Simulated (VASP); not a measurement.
# BiRh (P6_3/mmc) in VASP: electric field gradients with r2SCAN

Aim: the electric field gradients of BiRh with r2SCAN.

Everything below comes from runs of VASP 6.6.1. Logs are shortened: lines on timing, memory, paths and dates and some standing lists are left out, and cuts for length are marked.

## Step 1: The cell of the first run

The structure is hexagonal, space group P6_3/mmc (No. 194). The conventional cell has a = 4.134 Å, b = 4.134 Å, c = 5.687 Å, α = 90.00°, β = 90.00°, γ = 120.00°. Bi (site symmetry -6m2) has 6 Rh at 2.78 Å and 6 Bi at 3.71 Å within 3.8 Å. Rh (site symmetry -3m) has 6 Bi at 2.78 Å and 2 Rh at 2.84 Å within 3.7 Å.

## Step 2: Electric field gradients, r2SCAN

The input, POSCAR:

```
BiRh
1.0
    4.1341687974      0.0000000000      0.0000000000
   -2.0670843987      3.5802952021      0.0000000000
    0.0000000000      0.0000000000      5.6869545600
Bi Rh
2 2
Direct
    0.3333333333      0.6666666667      0.2500000000
    0.6666666667      0.3333333333      0.7500000000
    0.0000000000      0.0000000000      0.5000000000
    0.0000000000      0.0000000000      0.0000000000
```

The input, INCAR.step1:

```
SYSTEM = BiRh
PREC = Accurate ; ENCUT = 520
ISMEAR = -5 ; SIGMA = 0.1
LREAL = .FALSE. ; LASPH = .TRUE.
NELM = 80 ; NBANDS = 38
GGA = PE ; ALGO = Normal
EDIFF = 1E-4 ; LWAVE = .TRUE.
LCHARG = .FALSE.
```

The input, INCAR.step2:

```
SYSTEM = BiRh
PREC = Accurate ; ENCUT = 520
EDIFF = 1E-8 ; ISMEAR = -5
SIGMA = 0.1 ; LREAL = .FALSE.
LASPH = .TRUE. ; NELM = 80
ALGO = Normal ; ISIF = 2
LWAVE = .FALSE. ; LCHARG = .FALSE.
METAGGA = R2SCAN ; LMIXTAU = .TRUE.
LEFG = .TRUE. ; NBANDS = 38
ISTART = 1
```

The input, KPOINTS:

```
regular mesh
0
G
  11 11 7
  0 0 0
```

Potentials or basis: VASP PAW PBE potentials, release 64 (Bi_d, Rh_pv).

Run with:

```bash
cat potpaw_PBE.64/Bi_d/POTCAR potpaw_PBE.64/Rh_pv/POTCAR > POTCAR
cp INCAR.step1 INCAR
mpirun -np 1 vasp_std > vasp.out
cp INCAR.step2 INCAR
mpirun -np 1 vasp_std > vasp.out
```

OUTCAR:

```text
SYSTEM = BiRh
   PREC = Accurate
   ENCUT = 520
   EDIFF = 1E-8
   ISMEAR = -5
   LREAL = .FALSE.
   LASPH = .TRUE.
   NELM = 80
   ISIF = 2
   METAGGA = R2SCAN
   ISTART = 1

 ion  position               nearest neighbor table
   1  0.333  0.667  0.250-   3 2.78   4 2.78   3 2.78   4 2.78   3 2.78   4 2.78   2 3.71   2 3.71
                             2 3.71   2 3.71   2 3.71   2 3.71
   2  0.667  0.333  0.750-   3 2.78   4 2.78   3 2.78   4 2.78   3 2.78   4 2.78   1 3.71   1 3.71
                             1 3.71   1 3.71   1 3.71   1 3.71
   3  0.000  0.000  0.500-   1 2.78   2 2.78   2 2.78   1 2.78   2 2.78   1 2.78   4 2.84   4 2.84

   4  0.000  0.000  0.000-   1 2.78   2 2.78   2 2.78   1 2.78   2 2.78   1 2.78   3 2.84   3 2.84

  LATTYP: Found a hexagonal cell.
 ALAT       =     4.1341687974
 C/A-ratio  =     1.3755980558

  Lattice vectors:

 A1 = (   4.1341687974,   0.0000000000,   0.0000000000)
 A2 = (  -2.0670843987,   3.5802952021,   0.0000000000)
 A3 = (   0.0000000000,   0.0000000000,   5.6869545600)

Analysis of symmetry for initial positions (statically):
=====================================================================
 Subroutine PRICEL returns:
 Original cell was already a primitive cell.

 Routine SETGRP: Setting up the symmetry group for a
 hexagonal supercell.

 Subroutine GETGRP returns: Found 24 space group operations
 (whereof 12 operations were pure point group operations)
 out of a pool of 24 trial point group operations.

The static configuration has the point symmetry D_3d.
 The point group associated with its full space group is D_6h.

Analysis of symmetry for dynamics (positions and initial velocities):
=====================================================================
 Subroutine PRICEL returns:
 Original cell was already a primitive cell.

 Routine SETGRP: Setting up the symmetry group for a
 hexagonal supercell.

 Subroutine GETGRP returns: Found 24 space group operations
 (whereof 12 operations were pure point group operations)
 out of a pool of 24 trial point group operations.

The dynamic configuration has the point symmetry D_3d.
 The point group associated with its full space group is D_6h.

 Subroutine INISYM returns: Found 24 space group operations
 (whereof 12 operations are pure point group operations),
 and found     1 'primitive' translations

----------------------------------------------------------------------------------------

                                     Primitive cell

  volume of cell :      84.1757

  direct lattice vectors                    reciprocal lattice vectors
     4.134168797  0.000000000  0.000000000     0.241886592  0.139653289  0.000000000
    -2.067084399  3.580295202  0.000000000     0.000000000  0.279306578  0.000000000
     0.000000000  0.000000000  5.686954560     0.000000000  0.000000000  0.175841039

  length of vectors
     4.134168797  4.134168797  5.686954560     0.279306578  0.279306578  0.175841039

  position of ions in fractional coordinates (direct lattice)
     0.333333333  0.666666667  0.250000000
     0.666666667  0.333333333  0.750000000
     0.000000000  0.000000000  0.500000000
     0.000000000  0.000000000  0.000000000

  ion indices of the primitive-cell ions
   primitive index   ion index
                 1           1
                 2           2
                 3           3
                 4           4

----------------------------------------------------------------------------------------

 KPOINTS: regular mesh

Automatic generation of k-mesh.
 Grid dimensions read from file:
 generate k-points for:   11   11    7

 Generating k-lattice:

[... 49 lines left out ...]
   dimension x,y,z NGXF=    64 NGYF=   64 NGZF=   84
   ions per type =               2   2
   NGX,Y,Z   is equivalent  to a cutoff of  12.87, 12.87, 12.28 a.u.
   NGXF,Y,Z  is equivalent  to a cutoff of  25.74, 25.74, 24.56 a.u.
 SYSTEM =  BiRh
   PREC   = accura    normal or accurate (medium, high low for compatibility)
   ISTART =      1    job   : 0-new  1-cont  2-samecut
   ICHARG =      0    charge: 1-file 2-atom 10-const
   ISPIN  =      1    spin polarized calculation?
   LNONCOLLINEAR =      F non collinear calculations
   LSORBIT =      F    spin-orbit coupling
   LASPH  =      T    aspherical Exc in radial PAW
   ENCUT  =  520.0 eV  38.22 Ry    6.18 a.u.   7.69  7.69 10.57*2*pi/ulx,y,z
   NELM   =     80;   NELMIN=  2; NELMDL=  0     # of ELM steps
   EDIFF  = 0.1E-07   stopping-criterion for ELM
   LREAL  =      F    real-space projection
   EDIFFG = 0.1E-06   stopping-criterion for IOM
   NSW    =      0    number of steps for IOM
   IBRION =     -1    ionic relax: 0-MD 1-quasi-New 2-CG
   NFREE  =      0    steps in history (QN), initial steepest desc. (CG)
   ISIF   =      2    stress and relaxation
   ISYM   =      2    0-nonsym 1-usesym 2-fastsym
   POTIM  = 0.5000    time-step for ionic-motion
   TEBEG  =    0.0;   TEEND  =   0.0 temperature during run
   PSTRESS=    0.0 pullay stress
   NELECT =      60.0000    total number of electrons
   NUPDOWN=      -1.0000    fix difference up-down
   EMIN   =  10.00;   EMAX   =-10.00  energy-range for DOS
   EFERMI =   0.00;   METHOD = LEGACY
   ISMEAR =    -5;   SIGMA  =   0.10  broadening in eV -4-tet -1-fermi 0-gaus
   EFERMI_NEDOS =   21; number of points for ismear=-14 and -15
   IALGO  =     38    algorithm
   IMIX   =      4    mixing-type and parameters
     AMIX     =   0.40;   BMIX     =  1.00
     AMIX_MAG =   1.60;   BMIX_MAG =  1.00
  volume/ion in A,a.u.               =      21.04       142.01
  Fermi-wavevector in a.u.,A,eV,Ry     =   1.462389  2.763515 29.097178  2.138582
  Thomas-Fermi vector in A             =   2.578608
   LORBIT       =      0    0 simple, 1 ext, 2 COOP (PROOUT), +10 PAW based schemes
   METAGGA = R2SCAN    functional components
   LHFCALC =     F    Hartree Fock is set to
   AEXX    =    0.0000 exact exchange contribution
   IVDW    =     0    specifies the selected vdW correction
   LEPSILON=     F    determine dielectric tensor
   LRPA    =     F    only Hartree local field effects (RPA)
 non-spin polarized calculation
 Fermi weights with tetrahedron method with Bloechl corrections
  energy-cutoff  :      520.00
  volume of cell :       84.18
 maximum number of plane-waves:      2308
 NGX is ok and might be reduce to    32
   NGX = 15   NGY = 15   NGZ = 21

 number of electron      59.9999992 magnetization

 Free energy of the ion-electron system (eV)
  ---------------------------------------------------
  ext. energy  EPLUGINS =         0.00000000
  ---------------------------------------------------
  free energy    TOTEN  =      -166.01096385 eV

  energy without entropy =     -166.01096385  energy(sigma->0) =     -166.01096385

 E-fermi :   9.5662     XC(G=0): -12.6360

 val. band max:        9.6308518714   @ k =   0.1818   0.1818   0.4286
 cond. band min:       9.5960605321   @ k =   0.0000   0.0000   0.4286
 fundamental gap:     -0.0347913392
 Fermi energy:         9.5661730321

 k-point     1 :       0.0000    0.0000    0.0000
  band No.  band energies     occupation
      1     -38.0221      2.00000
      2     -37.8221      2.00000
      3     -37.8220      2.00000
      4     -37.7963      2.00000
      5     -37.7963      2.00000
      6     -37.7740      2.00000
[... 973 lines left out ...]
     37      16.9202      0.00000
     38      17.6489      0.00000

 [... further k-points ...]

------------------------ aborting loop because EDIFF is reached ----------------------------------------

  FORCE on cell =-STRESS in cart. coord.  units (eV):
  Direction    XX          YY          ZZ          XY          YZ          ZX
  --------------------------------------------------------------------------------------
  -------------------------------------------------------------------------------------
  Total        0.1112263      0.1112263      0.2116631      0.0000000      0.0000000      0.0000000
  in kB        2.1170508      2.1170508      4.0287380      0.0000000      0.0000000      0.0000000
  external PRESSURE =       2.7542799 kB  Pullay stress =       0.0000000 kB

 VOLUME and BASIS-vectors are now :
 -----------------------------------------------------------------------------
  energy-cutoff  :      520.00
  volume of cell :       84.18
      direct lattice vectors                 reciprocal lattice vectors
     4.134168797  0.000000000  0.000000000     0.241886592  0.139653289  0.000000000
    -2.067084399  3.580295202  0.000000000     0.000000000  0.279306578  0.000000000
     0.000000000  0.000000000  5.686954560     0.000000000  0.000000000  0.175841039

 POSITION                                       TOTAL-FORCE (eV/Angst)
 -----------------------------------------------------------------------------------
     -0.00000      2.38686      1.42174         0.000000      0.000000      0.000000
      2.06708      1.19343      4.26522        -0.000000     -0.000000      0.000000
      0.00000      0.00000      2.84348        -0.000000      0.000000     -0.000000
      0.00000      0.00000      0.00000        -0.000000      0.000000     -0.000000
 -----------------------------------------------------------------------------------
    total drift:                               -0.000000      0.000000      0.000000

  FREE ENERGIE OF THE ION-ELECTRON SYSTEM (eV)
  ---------------------------------------------------
  free  energy   TOTEN  =      -166.0109638483 eV

  energy  without entropy=     -166.0109638483  energy(sigma->0) =     -166.01096385

 Electric field gradients (V/A^2)
---------------------------------------------------------------------
 ion       V_xx      V_yy      V_zz      V_xy      V_xz      V_yz
---------------------------------------------------------------------
   1     -91.412   -91.413   182.826    -0.001    -0.000     0.000
   2     -91.412   -91.413   182.826    -0.001     0.000    -0.000
   3      25.493    25.494   -50.986     0.001     0.000    -0.000
   4      25.493    25.494   -50.986     0.001    -0.000     0.000
---------------------------------------------------------------------

 Electric field gradients after diagonalization (V/A^2)
 (convention: |V_zz| > |V_xx| > |V_yy|)
----------------------------------------------------------------------
 ion       V_xx      V_yy      V_zz     asymmetry (V_yy - V_xx)/ V_zz
----------------------------------------------------------------------
   1     -91.414   -91.412   182.826       0.000
   2     -91.414   -91.412   182.826       0.000
   3      25.494    25.492   -50.986       0.000
   4      25.494    25.492   -50.986       0.000
----------------------------------------------------------------------

           NMR quadrupolar parameters

 Cq : quadrupolar parameter    Cq=e*Q*V_zz/h
 eta: asymmetry parameters     (V_yy - V_xx)/ V_zz
 Q  : nuclear electric quadrupole moment in mb (millibarn)
----------------------------------------------------------------------
 ion       Cq(MHz)       eta       Q (mb)
----------------------------------------------------------------------
   1       0.442       0.000       1.000
   2       0.442       0.000       1.000
   3      -0.123       0.000       1.000
   4      -0.123       0.000       1.000
----------------------------------------------------------------------
```

Wall time 6 min (1 thread of Intel Xeon Platinum 8559C (Emerald Rapids), shared host); peak memory 0.32 GiB.

What came out:

```
Free energy                             : -166.0110 eV
Pressure                                : 0.3 GPa
Band gap on the k mesh                  : zero (bands 30 and 31 overlap by 2.62 eV)
Largest electric field gradient by atom : Bi +182.8; Rh -51.0 V/Å²
```

Electric field gradients, principal values (V/Å²):
| atom | least | middle | greatest (by size) |
| --- | --- | --- | --- |
| 1 Bi | -91.412 | -91.414 | 182.826 |
| 2 Bi | -91.412 | -91.414 | 182.826 |
| 3 Rh | 25.492 | 25.494 | -50.986 |
| 4 Rh | 25.492 | 25.494 | -50.986 |

Caveat: without QUAD_EFG the Cq values of the log hold for a quadrupole moment of 1 mb, not for the nuclei; the PAW data sets were made with another functional, which shifts forces and pressure a little; spin-orbit coupling is left out, which moves the levels of the heavy elements; tetrahedron occupations give inexact forces and stress in metals.
